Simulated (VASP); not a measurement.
# Bi2Pd (Urvantsevite): does spin-orbit coupling change the cell?

Does spin-orbit coupling change the relaxed cell of Bi2Pd (Urvantsevite)? The starting structure is a measured crystal structure from the Crystallography Open Database. The first relaxation on each setting starts from this cell expanded by 3 % in volume.

Calculated with VASP 6.6.1; Kohn-Sham DFT with plane waves and PAW; PBEsol and PBEsol + spin-orbit coupling.

## (1) Starting point

It takes space group I4/mmm (No. 139, tetragonal). Conventional cell: a = 3.362 Å, b = 3.362 Å, c = 12.983 Å, α = 90.00°, β = 90.00°, γ = 90.00°. Bi has 4 Pd at 2.97 Å nearest. Nearest to Pd lie 8 Bi at 2.97 Å. Farther neighbours are not listed.

Coordinates:

```cif
data_structure
_symmetry_space_group_name_H-M 'P 1'
_symmetry_Int_Tables_number 1
_cell_length_a 3.3620
_cell_length_b 3.3620
_cell_length_c 6.9131
_cell_angle_alpha 104.073
_cell_angle_beta 75.927
_cell_angle_gamma 90.000
_cell_volume 73.37
loop_
_atom_site_label
_atom_site_type_symbol
_atom_site_fract_x
_atom_site_fract_y
_atom_site_fract_z
_atom_site_occupancy
Bi1 Bi 0.63700 0.36300 0.72600 1
Bi2 Bi 0.36300 0.63700 0.27400 1
Pd3 Pd 0.00000 0.00000 0.00000 1
```

## (2) Relaxation without spin-orbit coupling

This run starts from the cell of an earlier relaxation, which isn't shown; the restart sets up the plane waves anew.

Input file INCAR:

```
SYSTEM = Bi2Pd
PREC = Accurate
ENCUT = 450
EDIFF = 1E-06
NELM = 100
ISMEAR = 1
SIGMA = 0.15
LREAL = .FALSE.
ALGO = Normal
GGA = PS
NBANDS = 26
LASPH = .TRUE.
LORBIT = 11
LWAVE = .FALSE.
LCHARG = .FALSE.
KPAR = 8
IBRION = 2
NSW = 50
ISIF = 3
EDIFFG = -0.006
```

Input file POSCAR:

```
Bi2Pd
1.0
    0.0000000000     -3.3669576171      0.0000000000
   -3.3669576171      0.0000000000      0.0000000000
    1.6834788085     -1.6834788085     -6.3791692928
Bi Pd
2 1
Direct
    0.6369032690      0.3630967310      0.7261934620
    0.3630967310      0.6369032690      0.2738065380
    0.0000000000      0.0000000000      0.0000000000
```

Input file KPOINTS:

```
Automatic mesh
0
Gamma
10 10 10
0 0 0
```

Potentials, in the order of the species: Bi_d and Pd (PBE family, release 64).

Launch:

```console
$ mpirun -np 8 vasp_std
```

Log:

```text
[banner, memory and clock lines left out]
running    8 mpi-ranks, on    1 nodes
 distrk:  each k-point on    1 cores,    8 groups
 distr:  one band on    1 cores,    1 groups

 POSCAR found type information on POSCAR BiPd
 POSCAR found :  2 types and       3 ions
|                                                                             |
|           W    W    AA    RRRRR   N    N  II  N    N   GGGG   !!!           |
|           W    W   A  A   R    R  NN   N  II  NN   N  G    G  !!!           |
|           W    W  A    A  R    R  N N  N  II  N N  N  G       !!!           |
|           W WW W  AAAAAA  RRRRR   N  N N  II  N  N N  G  GGG   !            |
|           WW  WW  A    A  R   R   N   NN  II  N   NN  G    G                |
|           W    W  A    A  R    R  N    N  II  N    N   GGGG   !!!           |
|                                                                             |
|     For optimal performance we recommend to set                             |
|       NCORE = 2 up to number-of-cores-per-socket                            |
|     NCORE specifies how many cores store one orbital (NPAR=cpu/NCORE).      |
|     This setting can greatly improve the performance of VASP for DFT.       |
|     The default, NCORE=1 might be grossly inefficient on modern             |
|     multi-core architectures or massively parallel machines. Do your        |
|     Unfortunately you need to use the default for GW and RPA                |
|     calculations (for HF NCORE is supported but not extensively tested      |
|     yet).                                                                   |
|                                                                             |

|                                                                             |
|               ----> ADVICE to this user running VASP <----                  |
|                                                                             |
|     You enforced a specific xc type in the INCAR file but a different       |
|     [... a line on the potential file left out ...]
|     I HOPE YOU KNOW WHAT YOU ARE DOING!                                     |
|                                                                             |

 LDA part: xc-table for (Slater+PW92), standard interpolation
 POSCAR, INCAR and KPOINTS ok, starting setup
 FFT: planning ... GRIDC
 FFT: planning ... GRID_SOFT
 FFT: planning ... GRID
 WAVECAR not read
 entering main loop
       N       E                     dE             d eps       ncg     rms          rms(c)
DAV:   1     0.393005878097E+03    0.39301E+03   -0.19145E+04  5314   0.173E+03
DAV:   2     0.183752193081E+02   -0.37463E+03   -0.36720E+03  5418   0.462E+02
DAV:   3    -0.143801054571E+02   -0.32755E+02   -0.32356E+02  6438   0.152E+02
DAV:   4    -0.154511448352E+02   -0.10710E+01   -0.10689E+01  6502   0.288E+01
DAV:   5    -0.154929567228E+02   -0.41812E-01   -0.41808E-01  7204   0.516E+00    0.461E+00
DAV:   6    -0.153164027327E+02    0.17655E+00   -0.30906E-01  5894   0.448E+00    0.235E+00
DAV:   7    -0.152798051375E+02    0.36598E-01   -0.15575E-01  6276   0.300E+00    0.884E-01
DAV:   8    -0.152729203619E+02    0.68848E-02   -0.53419E-02  5564   0.151E+00    0.368E-01
DAV:   9    -0.152720689841E+02    0.85138E-03   -0.57076E-03  6988   0.654E-01    0.673E-02
DAV:  10    -0.152720111959E+02    0.57788E-04   -0.54659E-04  5732   0.178E-01    0.279E-02
DAV:  11    -0.152720114390E+02   -0.24310E-06   -0.69846E-05  7178   0.643E-02    0.573E-03
DAV:  12    -0.152720106830E+02    0.75602E-06   -0.47676E-06  5186   0.192E-02
   1 F= -.15272011E+02 E0= -.15272055E+02  d E =-.152720E+02
 curvature:   0.00 expect dE= 0.000E+00 dE for cont linesearch  0.000E+00
 trial: gam= 0.00000 g(F)=  0.126E-06 g(S)=  0.175E-05 ort = 0.000E+00 (trialstep = 0.100E+01)
 search vector abs. value=  0.188E-05
 reached required accuracy - stopping structural energy minimisation
```

Wall time 10 s (8 MPI ranks of Intel Xeon 6975P-C (Granite Rapids), shared host); peak memory 2.2 GiB; 78 s of CPU time.

Lines that name or quote the potential files are left out of all logs, and their timing lines are given in words.

OUTCAR, selected parts (step 2):

```text
ion  position               nearest neighbor table
   1  0.637  0.363  0.726-   3 2.95   3 2.95   3 2.95   3 2.95   2 3.49   2 3.74   2 3.74   2 3.74
                             2 3.74
   2  0.363  0.637  0.274-   3 2.95   3 2.95   3 2.95   3 2.95   1 3.49   1 3.74   1 3.74   1 3.74
                             1 3.74
   3  0.000  0.000  0.000-   1 2.95   2 2.95   1 2.95   2 2.95   1 2.95   2 2.95   2 2.95   1 2.95

  LATTYP: Found a body centered tetragonal cell.
 ALAT       =     3.3669576171
 C/A-ratio  =     3.7892780476

 Subroutine GETGRP returns: Found 16 space group operations
 (whereof 16 operations were pure point group operations)

The static configuration has the point symmetry D_4h.

 Found    102 irreducible k-points:

   k-points           NKPTS =    102   k-points in BZ     NKDIM =    102   number of bands    NBANDS=     26

   dimension x,y,z NGX =    24 NGY =   24 NGZ =   48
   dimension x,y,z NGXF=    48 NGYF=   48 NGZF=   96

   ENCUT  =  450.0 eV  33.07 Ry    5.75 a.u.   5.82  5.82 11.78*2*pi/ulx,y,z

   NELECT =      40.0000    total number of electrons

 k-points in reciprocal lattice and weights: Automatic mesh
   0.00000000  0.00000000  0.00000000       0.001
   0.10000000  0.00000000  0.00000000       0.008
   0.20000000  0.00000000  0.00000000       0.008
   0.30000000  0.00000000  0.00000000       0.008
   0.40000000  0.00000000  0.00000000       0.008
   0.50000000  0.00000000  0.00000000       0.004
   0.10000000  0.10000000  0.00000000       0.004
   0.20000000  0.10000000  0.00000000       0.016
   0.30000000  0.10000000 -0.00000000       0.016
[...]
-0.10000000  0.10000000  0.40000000       0.004
   0.00000000  0.00000000  0.50000000       0.001

 average (electrostatic) potential at core
       1-101.7582       2-101.7582       3 -71.5384

 E-fermi :   9.2097

 k-point     1 :       0.0000    0.0000    0.0000
  band No.  band energies     occupation
    ...
     14       5.2369      2.00000
     15       5.9556      2.00000
     16       5.9556      2.00000
     17       6.4046      2.00000
     18       6.5669      2.00000
     19      11.1088     -0.00000
     20      11.5773     -0.00000
     21      11.5773     -0.00000
     22      12.2912      0.00000
     23      12.2912      0.00000
    ...

 k-point     2 :       0.1000    0.0000    0.0000
  band No.  band energies     occupation
    ...
     14       5.2615      2.00000
     15       5.8914      2.00000
     16       5.9934      2.00000
     17       6.4079      2.00000
     18       6.4803      2.00000
     19       9.9569     -0.00000
     20      10.4498     -0.00000
     21      11.7278     -0.00000
     22      12.0249     -0.00000
     23      12.4421      0.00000
    ...

 k-point     3 :       0.2000    0.0000    0.0000
  band No.  band energies     occupation
    ...
     16       6.0910      2.00000
     17       6.2727      2.00000
     18       6.3925      2.00000
     19       7.9910      2.00000
     20       8.7844      2.00046
     21      12.0384     -0.00000
     22      12.1162     -0.00000
     23      12.8811      0.00000
     24      15.5454      0.00000
     25      15.8677      0.00000
    ...

  Total        0.0069798      0.0069798     -0.0034182      0.0000000      0.0000000     -0.0000000
  in kB        0.1546370      0.1546370     -0.0757310      0.0000000      0.0000000     -0.0000000
  external PRESSURE =       0.0778477 kB  Pullay stress =       0.0000000 kB

  energy-cutoff  :      450.00
  volume of cell :       72.32
      direct lattice vectors                 reciprocal lattice vectors
     0.000000000 -3.366957617  0.000000000     0.000000000 -0.297004036  0.078380111
    -3.366957617  0.000000000  0.000000000    -0.297004036  0.000000000 -0.078380111
     1.683478809 -1.683478809 -6.379169293     0.000000000  0.000000000 -0.156760223

 POSITION                                       TOTAL-FORCE (eV/Angst)
 -----------------------------------------------------------------------------------
     -0.00000     -3.36696     -4.63251         0.000000     -0.000000      0.001141
     -1.68348     -1.68348     -1.74666        -0.000000      0.000000     -0.001141
      0.00000      0.00000      0.00000         0.000000     -0.000000      0.000000
 -----------------------------------------------------------------------------------
    total drift:                               -0.000000     -0.000000     -0.000000

  FREE ENERGIE OF THE ION-ELECTRON SYSTEM (eV)
  ---------------------------------------------------
  free  energy   TOTEN  =       -15.2720106830 eV

  energy  without entropy=      -15.2721448768  energy(sigma->0) =      -15.27205541

 reached required accuracy - stopping structural energy minimisation

 total charge
# of ion       s       p       d       tot
------------------------------------------
    1        1.543   1.293   9.938  12.774
    2        1.543   1.293   9.938  12.774
    3        0.406   0.392   8.617   9.414
--------------------------------------------------
tot          3.491   2.978  28.492  34.962

[... 3 further parts left out ...]
```

CONTCAR:

```
Bi2Pd
   1.00000000000000
     0.0000000000000000   -3.3669576171000002    0.0000000000000000
    -3.3669576171000002    0.0000000000000000    0.0000000000000000
     1.6834788085000001   -1.6834788085000001   -6.3791692928000003
  Bi              Pd
     2     1
Direct
     0.6369032690000012    0.3630967309999988    0.7261934619999977
     0.3630967309999988    0.6369032690000012    0.2738065380000023
     0.0000000000000000    0.0000000000000000    0.0000000000000000
```

The PAW data sets were made with PBE, which is usual practice but a small mismatch for other functionals. The run keeps the 16 symmetry operations of its start, so it cannot find a distortion of lower symmetry.

Without spin-orbit coupling the relaxed cell holds 24.106 Å³ an atom, with a = 3.367 Å and c = 12.758 Å.

## (3) Relaxation with spin-orbit coupling

Against step 2 the input has LNONCOLLINEAR = .TRUE., MAGMOM = 0 0 0 0 0 0 0 0 0, GGA_COMPAT = .FALSE. and LSORBIT = .TRUE. (also changed: NBANDS and LMAXMIX). This run starts from the cell of an earlier relaxation, which isn't shown; the restart sets up the plane waves anew.

Changes to INCAR since step 2:

```diff
@@ -10,4 +10,9 @@
 GGA = PS
-NBANDS = 26
+LNONCOLLINEAR = .TRUE.
+MAGMOM = 0 0 0 0 0 0 0 0 0
+NBANDS = 52
+GGA_COMPAT = .FALSE.
 LASPH = .TRUE.
+LSORBIT = .TRUE.
+LMAXMIX = 4
 LORBIT = 11
```

Input file POSCAR:

```
Bi2Pd
1.0
    0.0000000000     -3.3769812322      0.0000000000
   -3.3769812322      0.0000000000      0.0000000000
    1.6884906161     -1.6884906161     -6.4469020190
Bi Pd
2 1
Direct
    0.6348737078      0.3651262922      0.7302525843
    0.3651262922      0.6348737078      0.2697474157
    0.0000000000      0.0000000000      0.0000000000
```

KPOINTS is that of step 2.

Launch:

```console
$ mpirun -np 8 vasp_ncl
```

Log:

```text
[banner, memory and clock lines left out]
running    8 mpi-ranks, on    1 nodes
[...]
[... a notice as in an earlier step ...]

 [... a notice as in an earlier step ...]

 LDA part: xc-table for (Slater+PW92), standard interpolation
 POSCAR, INCAR and KPOINTS ok, starting setup
[...]
entering main loop
       N       E                     dE             d eps       ncg     rms          rms(c)
DAV:   1     0.464484277726E+03    0.46448E+03   -0.18052E+04 10652   0.174E+03
DAV:   2     0.437818122269E+02   -0.42070E+03   -0.40593E+03 10624   0.520E+02
DAV:   3    -0.137864616420E+02   -0.57568E+02   -0.55053E+02 11800   0.199E+02
DAV:   4    -0.168528681831E+02   -0.30664E+01   -0.30197E+01 12500   0.465E+01
[...]
DAV:  11    -0.168128979951E+02    0.76634E-05   -0.59010E-05 15292   0.464E-02    0.193E-02
DAV:  12    -0.168128941140E+02    0.38811E-05   -0.10936E-05 13288   0.309E-02    0.274E-03
DAV:  13    -0.168128938860E+02    0.22801E-06   -0.82194E-07  8244   0.114E-02
   1 F= -.16812894E+02 E0= -.16812396E+02  d E =-.168129E+02  mag=     0.0000     0.0000     0.0000
[...]
reached required accuracy - stopping structural energy minimisation
```

Wall time 42 s (8 MPI ranks); peak memory 4.5 GiB.

OUTCAR, selected parts (step 3):

```text
  Total        0.0146648      0.0146648      0.0041000      0.0000000     -0.0000000      0.0000000
  in kB        0.3195789      0.3195789      0.0893493      0.0000000     -0.0000000      0.0000000
  external PRESSURE =       0.2428357 kB  Pullay stress =       0.0000000 kB

 POSITION                                       TOTAL-FORCE (eV/Angst)
 -----------------------------------------------------------------------------------
     -0.00000     -3.37698     -4.70787        -0.000000      0.000000     -0.001141
     -1.68849     -1.68849     -1.73904         0.000000     -0.000000      0.001141
      0.00000      0.00000      0.00000         0.000000      0.000000      0.000000
 -----------------------------------------------------------------------------------
    total drift:                               -0.000000     -0.000000     -0.000000

  FREE ENERGIE OF THE ION-ELECTRON SYSTEM (eV)
  ---------------------------------------------------
  free  energy   TOTEN  =       -16.8128938860 eV

  energy  without entropy=      -16.8114000378  energy(sigma->0) =      -16.81239594

 magnetization (x)
# of ion       s       p       d       tot
------------------------------------------
    1        0.000   0.000   0.000   0.000
    2        0.000   0.000  -0.000  -0.000
    3       -0.000   0.000   0.000  -0.000
--------------------------------------------------
tot          0.000   0.000  -0.000  -0.000

 magnetization (y)
# of ion       s       p       d       tot
------------------------------------------
    1        0.000   0.000  -0.000  -0.000
    2        0.000   0.000   0.000   0.000
    3        0.000  -0.000   0.000  -0.000
--------------------------------------------------
tot          0.000  -0.000   0.000  -0.000

 magnetization (z)
# of ion       s       p       d       tot
------------------------------------------
    1        0.000   0.000   0.000   0.000
    2        0.000   0.000   0.000   0.000
    3        0.000   0.000   0.000   0.000
--------------------------------------------------
tot          0.000   0.000   0.000   0.000

[... 1 part as in an earlier step ...]

[... 3 further parts left out ...]
[key lines of the parts left out:]
E-fermi :   8.9093
```

With spin-orbit coupling the relaxed cell holds 24.507 Å³ an atom, with a = 3.377 Å and c = 12.894 Å.

## (4) The runs compared

```tsv
run	volume (Å³/atom)	a (Å)	c (Å)	pressure left (GPa)	core minutes
without spin-orbit coupling	24.106	3.367	12.7583	0.008	13.1
with spin-orbit coupling	24.507	3.377	12.8938	0.024	54.8
```

Core minutes are wall time times ranks, summed over the relaxations behind a row (those for a bulk modulus apart), on shared hosts.

## (5) Results

| Quantity | Value |
| --- | --- |
| volume without spin-orbit coupling | 24.106 Å³/atom |
| volume with spin-orbit coupling | 24.507 Å³/atom |

In words: The run with spin-orbit coupling gives a volume +1.66 % from the one without (a +0.30 % and c +1.06 %). The relaxations stop with 0.008 and 0.024 GPa left; at a bulk modulus of 50 GPa, to name a scale, that difference alone shifts the volume by 0.03 %. The k mesh isn't tested here. GGA_COMPAT also differs between the two. Further runs on this material are not shown.

[Lines on the potential files, build, host, timing and source positions are cut from VASP's logs without a mark.]

[Logs are printed without paths, hosts, clocks, repeated set-up lines and the standing remarks that a program may print on its own settings, such as how far it seeks lower states.]

[Hosts, paths, dates, database ids (printed as entryN), source tags and the programs' standing remarks are cut or masked in the printed files.]
